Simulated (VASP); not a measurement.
# GeRh: the relaxed cell at several levels, part 2 of 4

How close do the usual functionals, with and without dispersion, come to the cell of GeRh? The start is a cell from a database of measured crystal structures.

VASP 6.6.1, plane waves and PAW; the level of theory is named at each step.

Still holding for the runs below: The k-mesh is coarse for a metal.

So far. Step 2 (Relaxation with LDA): It ends with a largest force of 0.006 eV/Å and a pressure of 0.07 GPa. The volume lies -2.2 % from that of the database's start, which holds the thermal and zero-point expansion of its experiment. The conventional cell has a = 5.562, b = 3.370 and c = 6.262 Å.

## Step 3: Relaxation with PBEsol

This step: PBEsol; plane waves and PAW (Ge_d, Rh_pv) (VASP 6.6.1).

PBEsol restores the gradient expansion of exchange and is tuned for the cells of solids.

Input file INCAR:

```
SYSTEM = GeRh
PREC = Accurate
ENCUT = 520
EDIFF = 1E-06
NELM = 100
ISMEAR = -1
SIGMA = 0.05
LREAL = .FALSE.
ALGO = Normal
GGA = PS
NBANDS = 71
LASPH = .TRUE.
LORBIT = 11
LWAVE = .FALSE.
LCHARG = .FALSE.
KPAR = 8
IBRION = 2
NSW = 60
ISIF = 3
EDIFFG = -0.01
```

Input file POSCAR:

```
GeRh
1.0
    5.7000000000      0.0000000000      0.0000000000
    0.0000000000      3.2500000000      0.0000000000
    0.0000000000      0.0000000000      6.4800000000
Ge Rh
4 4
Direct
    0.8090000000      0.7500000000      0.5640000000
    0.1910000000      0.2500000000      0.4360000000
    0.6910000000      0.2500000000      0.0640000000
    0.3090000000      0.7500000000      0.9360000000
    0.9930000000      0.7500000000      0.2020000000
    0.0070000000      0.2500000000      0.7980000000
    0.5070000000      0.2500000000      0.7020000000
    0.4930000000      0.7500000000      0.2980000000
```

Input file KPOINTS:

```
Automatic mesh
0
Gamma
4 6 3
0 0 0
```

PAW data sets: Ge_d and Rh_pv (PBE family, release 64).

The run is started by

```console
> mpirun -np 8 vasp_std
```

The program printed:

```text
[banner, memory and clock lines left out]
running    8 mpi-ranks, on    1 nodes
 distrk:  each k-point on    1 cores,    8 groups
 distr:  one band on    1 cores,    1 groups

 POSCAR found type information on POSCAR GeRh
 POSCAR found :  2 types and       8 ions
 [... a notice as in an earlier step ...]

 [... a notice as in an earlier step ...]

 LDA part: xc-table for (Slater+PW92), standard interpolation
 POSCAR, INCAR and KPOINTS ok, starting setup
 FFT: planning ... GRIDC
 FFT: planning ... GRID_SOFT
 FFT: planning ... GRID
 WAVECAR not read
 entering main loop
       N       E                     dE             d eps       ncg     rms          rms(c)
DAV:   1     0.177643116618E+04    0.17764E+04   -0.55456E+04  4769   0.428E+03
DAV:   2     0.243838372013E+03   -0.15326E+04   -0.14740E+04  3408   0.118E+03
DAV:   3    -0.372402213271E+02   -0.28108E+03   -0.26930E+03  3506   0.285E+02
DAV:   4    -0.583286253691E+02   -0.21088E+02   -0.20594E+02  3961   0.831E+01
DAV:   5    -0.589512771781E+02   -0.62265E+00   -0.62184E+00  3754   0.162E+01    0.209E+01
DAV:   6    -0.575279456128E+02    0.14233E+01   -0.10059E+01  3920   0.167E+01    0.671E+00
DAV:   7    -0.570547584399E+02    0.47319E+00   -0.21681E+00  3924   0.107E+01    0.560E+00
DAV:   8    -0.569294582284E+02    0.12530E+00   -0.39162E-01  3859   0.329E+00    0.773E-01
DAV:   9    -0.569274256341E+02    0.20326E-02   -0.24452E-02  4433   0.124E+00    0.360E-01
DAV:  10    -0.569268932352E+02    0.53240E-03   -0.38682E-03  4402   0.504E-01    0.108E-01
DAV:  11    -0.569268243798E+02    0.68855E-04   -0.45937E-04  3873   0.140E-01    0.288E-02
DAV:  12    -0.569268281887E+02   -0.38090E-05   -0.46123E-05  4153   0.572E-02    0.789E-03
DAV:  13    -0.569268266477E+02    0.15410E-05   -0.50542E-06  3061   0.136E-02    0.402E-03
DAV:  14    -0.569268263908E+02    0.25699E-06   -0.53022E-07  2124   0.545E-03
   1 F= -.56926826E+02 E0= -.56900340E+02  d E =-.569268E+02
 curvature:   0.00 expect dE= 0.000E+00 dE for cont linesearch  0.000E+00
 trial: gam= 0.00000 g(F)=  0.698E-02 g(S)=  0.652E-01 ort = 0.000E+00 (trialstep = 0.100E+01)
 search vector abs. value=  0.722E-01
 bond charge predicted
       N       E                     dE             d eps       ncg     rms          rms(c)
DAV:   1    -0.591176056028E+02   -0.21908E+01   -0.33937E+01  4253   0.461E+01    0.120E+01
DAV:   2    -0.574241649653E+02    0.16934E+01   -0.92533E+00  3534   0.192E+01    0.451E+00
DAV:   3    -0.570085040328E+02    0.41566E+00   -0.10214E+00  4050   0.816E+00    0.195E+00
DAV:   4    -0.569203265218E+02    0.88178E-01   -0.22843E-01  4257   0.319E+00    0.751E-01
DAV:   5    -0.569153850709E+02    0.49415E-02   -0.23207E-02  3926   0.127E+00    0.387E-01
DAV:   6    -0.569145496576E+02    0.83541E-03   -0.31168E-03  3710   0.358E-01    0.101E-01
DAV:   7    -0.569145141023E+02    0.35555E-04   -0.38601E-04  4077   0.163E-01    0.238E-02
DAV:   8    -0.569145073784E+02    0.67239E-05   -0.31232E-05  4415   0.490E-02    0.706E-03
DAV:   9    -0.569145055498E+02    0.18286E-05   -0.47428E-06  2985   0.165E-02    0.292E-03
DAV:  10    -0.569145057215E+02   -0.17168E-06   -0.64584E-07  2040   0.755E-03
   2 F= -.56914506E+02 E0= -.56888923E+02  d E =0.123207E-01
[... from here on, the cycles between the ionic steps are left out ...]
   3 F= -.56942396E+02 E0= -.56916192E+02  d E =-.155696E-01
   4 F= -.56947567E+02 E0= -.56921690E+02  d E =-.517074E-02
   5 F= -.56948018E+02 E0= -.56922299E+02  d E =-.562148E-02
   6 F= -.56949390E+02 E0= -.56923857E+02  d E =-.137253E-02
   7 F= -.56951005E+02 E0= -.56926299E+02  d E =-.298768E-02
   8 F= -.56951485E+02 E0= -.56926959E+02  d E =-.479602E-03
   9 F= -.56952754E+02 E0= -.56928831E+02  d E =-.174887E-02
  10 F= -.56954451E+02 E0= -.56931947E+02  d E =-.344563E-02
  11 F= -.56953104E+02 E0= -.56933398E+02  d E =-.209907E-02
  12 F= -.56954782E+02 E0= -.56933095E+02  d E =-.377639E-02
  13 F= -.56956712E+02 E0= -.56935845E+02  d E =-.193014E-02
  14 F= -.56960727E+02 E0= -.56941751E+02  d E =-.594507E-02
  15 F= -.56959153E+02 E0= -.56941414E+02  d E =-.437104E-02
  16 F= -.56961677E+02 E0= -.56943411E+02  d E =-.689528E-02
  17 F= -.56963843E+02 E0= -.56945623E+02  d E =-.216615E-02
  18 F= -.56964854E+02 E0= -.56946709E+02  d E =-.317719E-02
  19 F= -.56966013E+02 E0= -.56947940E+02  d E =-.115887E-02
  20 F= -.56967535E+02 E0= -.56949677E+02  d E =-.268100E-02
  21 F= -.56967889E+02 E0= -.56950035E+02  d E =-.354418E-03
  22 F= -.56968044E+02 E0= -.56950195E+02  d E =-.509162E-03
  23 F= -.56968159E+02 E0= -.56950302E+02  d E =-.114732E-03
  24 F= -.56968266E+02 E0= -.56950386E+02  d E =-.221346E-03
  25 F= -.56968268E+02 E0= -.56950390E+02  d E =-.223371E-03
  26 F= -.56968304E+02 E0= -.56950433E+02  d E =-.365661E-04
  27 F= -.56968313E+02 E0= -.56950445E+02  d E =-.457015E-04
  28 F= -.56968324E+02 E0= -.56950462E+02  d E =-.564696E-04
  29 F= -.56968336E+02 E0= -.56950477E+02  d E =-.115526E-04
 ZBRENT: can't locate minimum, use default step
 trial-energy change:   -0.000012  1 .order   -0.000014   -0.000014   -0.000013
 step:   0.1629(harm=  0.5337)  dis= 0.00064  next Energy=   -56.968416 (dE=-0.924E-04)
 bond charge predicted
       N       E                     dE             d eps       ncg     rms          rms(c)
DAV:   1    -0.569683339784E+02    0.24513E-05   -0.78007E-03  4048   0.776E-01    0.523E-02
DAV:   2    -0.569683762601E+02   -0.42282E-04   -0.96393E-04  3615   0.196E-01    0.241E-02
DAV:   3    -0.569683677415E+02    0.85187E-05   -0.26926E-05  4226   0.409E-02    0.137E-02
DAV:   4    -0.569683640214E+02    0.37200E-05   -0.91635E-06  3637   0.210E-02    0.361E-03
DAV:   5    -0.569683643312E+02   -0.30976E-06   -0.18409E-06  2233   0.106E-02
  30 F= -.56968364E+02 E0= -.56950521E+02  d E =-.402662E-04
 curvature:  -0.55 expect dE=-0.244E-04 dE for cont linesearch -0.865E-05
 trial: gam=-0.17994 g(F)=  0.151E-04 g(S)=  0.292E-04 ort = 0.161E-03 (trialstep = 0.651E-01)
 search vector abs. value=  0.397E-04
 reached required accuracy - stopping structural energy minimisation
```

Elapsed: 5.3 min, on 8 MPI ranks of AMD EPYC 9R45, shared host; peak memory 2.7 GiB.

Parts of OUTCAR (step 3):

```text
 Found     24 irreducible k-points:

   NELECT =     116.0000    total number of electrons

 E-fermi :   9.3024

 k-point     1 :       0.0000    0.0000    0.0000
  band No.  band energies     occupation
    ...
     54       7.9308      2.00000
     55       8.1391      2.00000
     56       8.2962      2.00000
     57       8.4178      2.00000
     58       9.1732      1.85959
     59       9.9850      0.00000
     60      10.2984      0.00000
     61      11.8249      0.00000
     62      12.0523      0.00000
     63      14.2542      0.00000
    ...

 k-point     2 :       0.2500    0.0000    0.0000
  band No.  band energies     occupation
    ...
     54       7.9992      2.00000
     55       8.0779      2.00000
     56       8.1909      2.00000
     57       8.4185      2.00000
     58       8.8334      1.99983
     59      10.2407      0.00000
     60      11.2092      0.00000
     61      12.3317      0.00000
     62      13.0428      0.00000
     63      13.0817      0.00000
    ...

  Total       -0.0565408     -0.0063686     -0.0400979     -0.0000000      0.0000000      0.0000000
  in kB       -0.7576864     -0.0853440     -0.5373405     -0.0000000      0.0000000      0.0000000
  external PRESSURE =      -0.4601236 kB  Pullay stress =       0.0000000 kB

  energy-cutoff  :      520.00
  volume of cell :      119.56
      direct lattice vectors                 reciprocal lattice vectors
     5.607924376  0.000000000  0.000000000     0.178319095 -0.000000000  0.000000000
     0.000000000  3.371230973  0.000000000    -0.000000000  0.296627555  0.000000000
     0.000000000  0.000000000  6.324006077     0.000000000  0.000000000  0.158127615

 POSITION                                       TOTAL-FORCE (eV/Angst)
 -----------------------------------------------------------------------------------
      4.54142      2.52842      3.60571         0.001431      0.000000     -0.000058
      1.06650      0.84281      2.71829        -0.001431     -0.000000      0.000058
      3.87046      0.84281      0.44371        -0.001431     -0.000000     -0.000058
      1.73746      2.52842      5.88030         0.001431      0.000000      0.000058
      5.57406      2.52842      1.27301        -0.008651     -0.000000     -0.001157
      0.03386      0.84281      5.05099         0.008651      0.000000      0.001157
      2.83783      0.84281      4.43502         0.008651      0.000000     -0.001157
      2.77010      2.52842      1.88899        -0.008651     -0.000000      0.001157
 -----------------------------------------------------------------------------------
    total drift:                                0.000000     -0.000000      0.000000

  FREE ENERGIE OF THE ION-ELECTRON SYSTEM (eV)
  ---------------------------------------------------
  free  energy   TOTEN  =       -56.9683643312 eV

  energy  without entropy=      -56.9326775153  energy(sigma->0) =      -56.95052092

 total charge
# of ion       s       p       d       tot
------------------------------------------
    1        1.119   1.202  10.114  12.435
    2        1.119   1.202  10.114  12.435
    3        1.119   1.202  10.114  12.435
    4        1.119   1.202  10.114  12.435
    5        0.355   6.288   7.306  13.949
    6        0.355   6.288   7.306  13.949
    7        0.355   6.288   7.306  13.949
    8        0.355   6.288   7.306  13.949
--------------------------------------------------
tot          5.896  29.960  69.681 105.537

[... 9 parts as in an earlier step ...]

[... 5 further parts left out ...]
```

The PAW data sets were made with PBE, which is usual practice but a small mismatch for other functionals.

Step by step (22 of 30):

| step | energy less that of the first step (eV) | largest force (eV/Å) | pressure (GPa) | volume (Å³) |
| --- | --- | --- | --- | --- |
| 1 | 0.0000 | 0.1364 | -2.30 | 120.04 |
| 2 | 0.0123 | 0.0885 | 4.35 | 116.33 |
| 4 | -0.0207 | 0.0444 | 0.11 | 118.69 |
| 5 | -0.0212 | 0.0763 | 0.07 | 118.78 |
| 7 | -0.0242 | 0.0838 | -0.57 | 119.31 |
| 8 | -0.0247 | 0.0861 | -0.50 | 119.29 |
| 9 | -0.0259 | 0.0931 | -0.30 | 119.21 |
| 11 | -0.0263 | 0.1948 | 1.06 | 118.76 |
| 12 | -0.0280 | 0.1388 | 0.36 | 118.98 |
| 13 | -0.0299 | 0.1325 | 0.35 | 119.04 |
| 15 | -0.0323 | 0.1470 | 0.23 | 119.53 |
| 16 | -0.0349 | 0.1280 | 0.33 | 119.33 |
| 18 | -0.0380 | 0.0699 | -0.86 | 120.04 |
| 19 | -0.0392 | 0.0578 | -0.73 | 119.94 |
| 20 | -0.0407 | 0.0377 | -0.28 | 119.67 |
| 22 | -0.0412 | 0.0241 | 0.16 | 119.40 |
| 23 | -0.0413 | 0.0218 | 0.12 | 119.44 |
| 24 | -0.0414 | 0.0196 | 0.01 | 119.53 |
| 26 | -0.0415 | 0.0164 | -0.14 | 119.55 |
| 27 | -0.0415 | 0.0150 | -0.11 | 119.56 |
| 29 | -0.0415 | 0.0106 | -0.13 | 119.57 |
| 30 | -0.0415 | 0.0087 | -0.05 | 119.56 |

| conventional cell, symmetrised | before | after | change |
| --- | --- | --- | --- |
| a (Å) | 5.700 | 5.608 | -1.6 % |
| b (Å) | 3.250 | 3.371 | +3.7 % |
| c (Å) | 6.480 | 6.324 | -2.4 % |
| volume (Å³/atom) | 15.01 | 14.94 | -0.4 % |

The atoms that moved most (Å, as changes of fractional coordinates times the final cell):

| atom | dx | dy | dz | length |
| --- | --- | --- | --- | --- |
| Ge2 | -0.005 | 0.000 | -0.039 | 0.039 |
| Ge1 | 0.005 | 0.000 | 0.039 | 0.039 |
| Ge4 | 0.005 | 0.000 | -0.039 | 0.039 |
| Ge3 | -0.005 | 0.000 | 0.039 | 0.039 |
| Rh8 | 0.005 | 0.000 | 0.004 | 0.007 |
| Rh5 | 0.005 | 0.000 | -0.004 | 0.007 |
| Rh6 | -0.005 | 0.000 | 0.004 | 0.007 |
| Rh7 | -0.005 | 0.000 | -0.004 | 0.007 |

The relaxed structure:

```xyz
8
Lattice="5.6079 0.0000 0.0000 0.0000 3.3712 0.0000 0.0000 0.0000 6.3240" Properties=species:S:1:pos:R:3 pbc="T T T"
Ge    4.5414    2.5284    3.6057
Ge    1.0665    0.8428    2.7183
Ge    3.8705    0.8428    0.4437
Ge    1.7375    2.5284    5.8803
Rh    5.5741    2.5284    1.2730
Rh    0.0339    0.8428    5.0510
Rh    2.8378    0.8428    4.4350
Rh    2.7701    2.5284    1.8890
```

Numbers from this step:

```
free energy (TOTEN)             : -56.9684 eV
energy at zero smearing         : -56.9505 eV
Fermi energy                    : 9.302 eV
pressure                        : -0.04601 GPa
SCF cycles over all ionic steps : 212
```

It ends at 14.94 Å³/atom, -0.4 % from the start, with -0.05 GPa left. The conventional cell has a = 5.608, b = 3.371 and c = 6.324 Å.

## Step 4: Relaxation with r2SCAN

This step: r2SCAN; plane waves and PAW (Ge_d, Rh_pv) (VASP 6.6.1).

r2SCAN adds the kinetic-energy density, costs more than a GGA and is run with LASPH.

INCAR: that of step 3 with these lines changed.

```diff
@@ -9,5 +9,5 @@
 ALGO = Normal
-GGA = PS
+METAGGA = R2SCAN
+LASPH = .TRUE.
 NBANDS = 71
-LASPH = .TRUE.
 LORBIT = 11
```

POSCAR is that of step 3.

KPOINTS is that of step 3.

The run is started by

```console
> mpirun -np 8 vasp_std
```

The program printed:

```text
[banner, memory and clock lines left out]
running    8 mpi-ranks, on    1 nodes
[...]
[... a notice as in an earlier step ...]

 [... a notice as in an earlier step ...]

 LDA part: xc-table for (None), standard interpolation
 POSCAR, INCAR and KPOINTS ok, starting setup
[...]
entering main loop
       N       E                     dE             d eps       ncg     rms          rms(c)
DAV:   1     0.172092614894E+04    0.17209E+04   -0.56837E+04  4756   0.441E+03
DAV:   2     0.132874682952E+03   -0.15881E+04   -0.15283E+04  3408   0.123E+03
DAV:   3    -0.158268710051E+03   -0.29114E+03   -0.27913E+03  3471   0.294E+02
DAV:   4    -0.180044231278E+03   -0.21776E+02   -0.21293E+02  4000   0.855E+01
[...]
DAV:  12    -0.156500632297E+03    0.42587E-04   -0.51184E-05  4144   0.496E-02    0.143E-02
DAV:  13    -0.156500639729E+03   -0.74318E-05   -0.40916E-06  3315   0.203E-02    0.279E-03
DAV:  14    -0.156500639158E+03    0.57068E-06   -0.92508E-07  2149   0.772E-03
[...]
2 F= -.15651949E+03 E0= -.15649414E+03  d E =-.188460E-01
   3 F= -.15652286E+03 E0= -.15649824E+03  d E =-.222229E-01
   4 F= -.15652773E+03 E0= -.15650539E+03  d E =-.486918E-02
   5 F= -.15652863E+03 E0= -.15650555E+03  d E =-.577192E-02
   6 F= -.15653760E+03 E0= -.15651650E+03  d E =-.896973E-02
   7 F= -.15654863E+03 E0= -.15653086E+03  d E =-.199933E-01
   8 F= -.15655376E+03 E0= -.15653597E+03  d E =-.512788E-02
   9 F= -.15655399E+03 E0= -.15653621E+03  d E =-.536404E-02
  10 F= -.15655838E+03 E0= -.15654077E+03  d E =-.438398E-02
  11 F= -.15655859E+03 E0= -.15654094E+03  d E =-.459509E-02
  12 F= -.15655911E+03 E0= -.15654149E+03  d E =-.523236E-03
  13 F= -.15655912E+03 E0= -.15654151E+03  d E =-.531060E-03
  14 F= -.15655953E+03 E0= -.15654202E+03  d E =-.413691E-03
  15 F= -.15655954E+03 E0= -.15654204E+03  d E =-.423420E-03
  16 F= -.15655967E+03 E0= -.15654224E+03  d E =-.126421E-03
  17 F= -.15655971E+03 E0= -.15654226E+03  d E =-.169369E-03
  18 F= -.15655971E+03 E0= -.15654227E+03  d E =-.168059E-03
  19 F= -.15655971E+03 E0= -.15654226E+03  d E =-.170254E-03
  20 F= -.15655973E+03 E0= -.15654233E+03  d E =-.140802E-04
  21 F= -.15655974E+03 E0= -.15654232E+03  d E =-.283404E-04
[...]
reached required accuracy - stopping structural energy minimisation
```

It took 12 min on 8 MPI ranks; peak memory 2.8 GiB; 1.6 h of CPU time.

Parts of OUTCAR (step 4):

```text
  Total       -0.0016683      0.0391774      0.0718987      0.0000000      0.0000000      0.0000000
  in kB       -0.0220039      0.5167407      0.9483275      0.0000000      0.0000000      0.0000000
  external PRESSURE =       0.4810214 kB  Pullay stress =       0.0000000 kB

 POSITION                                       TOTAL-FORCE (eV/Angst)
 -----------------------------------------------------------------------------------
      4.54920      2.55532      3.62028         0.003768      0.000000     -0.008385
      1.07262      0.85177      2.72151        -0.003768     -0.000000      0.008385
      3.88353      0.85177      0.44939        -0.003768     -0.000000     -0.008385
      1.73829      2.55532      5.89241         0.003768      0.000000      0.008385
      5.59338      2.55532      1.28889         0.007398      0.000000      0.002056
      0.02844      0.85177      5.05290        -0.007398     -0.000000     -0.002056
      2.83935      0.85177      4.45979        -0.007398     -0.000000      0.002056
      2.78247      2.55532      1.88200         0.007398      0.000000     -0.002056
 -----------------------------------------------------------------------------------
    total drift:                               -0.000000     -0.000000     -0.000000

  FREE ENERGIE OF THE ION-ELECTRON SYSTEM (eV)
  ---------------------------------------------------
  free  energy   TOTEN  =      -156.5597395062 eV

  energy  without entropy=     -156.5249011104  energy(sigma->0) =     -156.54232031

[... 2 parts as in an earlier step ...]

[... 2 further parts left out ...]
[key lines of the parts left out:]
E-fermi :   9.0782
```

Step by step:

| step | energy less that of the first step (eV) | largest force (eV/Å) | pressure (GPa) | volume (Å³) |
| --- | --- | --- | --- | --- |
| 1 | 0.0000 | 0.1650 | 0.41 | 120.04 |
| 2 | -0.0188 | 0.0996 | -0.31 | 120.71 |
| 3 | -0.0222 | 0.1620 | -0.78 | 121.16 |
| 4 | -0.0271 | 0.2260 | 1.37 | 120.12 |
| 5 | -0.0280 | 0.2084 | 0.77 | 120.41 |
| 6 | -0.0370 | 0.1860 | 0.67 | 120.65 |
| 7 | -0.0480 | 0.1904 | 0.46 | 121.36 |
| 8 | -0.0531 | 0.0840 | -1.07 | 122.35 |
| 9 | -0.0534 | 0.1001 | -0.84 | 122.19 |
| 10 | -0.0577 | 0.0446 | 0.37 | 121.37 |
| 11 | -0.0579 | 0.0500 | 0.16 | 121.51 |
| 12 | -0.0585 | 0.0295 | -0.13 | 121.65 |
| 13 | -0.0585 | 0.0303 | -0.18 | 121.68 |
| 14 | -0.0589 | 0.0282 | 0.07 | 121.48 |
| 15 | -0.0589 | 0.0279 | 0.16 | 121.45 |
| 16 | -0.0590 | 0.0112 | -0.11 | 121.56 |
| 17 | -0.0591 | 0.0162 | 0.03 | 121.52 |
| 18 | -0.0591 | 0.0136 | -0.11 | 121.54 |
| 19 | -0.0591 | 0.0162 | -0.10 | 121.53 |
| 20 | -0.0591 | 0.0102 | 0.13 | 121.41 |
| 21 | -0.0591 | 0.0092 | 0.05 | 121.47 |

| conventional cell, symmetrised | before | after | change |
| --- | --- | --- | --- |
| a (Å) | 5.700 | 5.622 | -1.4 % |
| b (Å) | 3.250 | 3.407 | +4.8 % |
| c (Å) | 6.480 | 6.342 | -2.1 % |
| volume (Å³/atom) | 15.01 | 15.18 | +1.2 % |

The atoms that moved most (Å, as changes of fractional coordinates times the final cell):

| atom | dx | dy | dz | length |
| --- | --- | --- | --- | --- |
| Ge4 | 0.001 | 0.000 | -0.044 | 0.044 |
| Ge1 | 0.001 | 0.000 | 0.044 | 0.044 |
| Ge3 | -0.001 | 0.000 | 0.044 | 0.044 |
| Ge2 | -0.001 | 0.000 | -0.044 | 0.044 |
| Rh6 | -0.011 | 0.000 | -0.008 | 0.013 |
| Rh7 | -0.011 | 0.000 | 0.008 | 0.013 |
| Rh8 | 0.011 | 0.000 | -0.008 | 0.013 |
| Rh5 | 0.011 | 0.000 | 0.008 | 0.013 |

The relaxed structure:

```xyz
8
Lattice="5.6218 0.0000 0.0000 0.0000 3.4071 0.0000 0.0000 0.0000 6.3418" Properties=species:S:1:pos:R:3 pbc="T T T"
Ge    4.5492    2.5553    3.6203
Ge    1.0726    0.8518    2.7215
Ge    3.8835    0.8518    0.4494
Ge    1.7383    2.5553    5.8924
Rh    5.5934    2.5553    1.2889
Rh    0.0284    0.8518    5.0529
Rh    2.8394    0.8518    4.4598
Rh    2.7825    2.5553    1.8820
```

It ends at 15.18 Å³/atom, +1.2 % from the start, with 0.05 GPa left. The conventional cell has a = 5.622, b = 3.407 and c = 6.342 Å.

[end of part 2 of 4]

[Lines on the potential files, build, host, timing and source positions are cut from VASP's logs without a mark.]

[Logs are printed without paths, hosts, clocks, repeated set-up lines and the standing remarks that a program may print on its own settings, such as how far it seeks lower states.]

[Hosts, paths, dates, database ids (printed as entryN), source tags and the programs' standing remarks are cut or masked in the printed files.]

[A measured line is paired with the nearest computed mode of its activity, which favours agreement.]

[In band tables of VASP the shares of atoms and orbitals are scaled to a sum of 1 inside the atoms' spheres.]
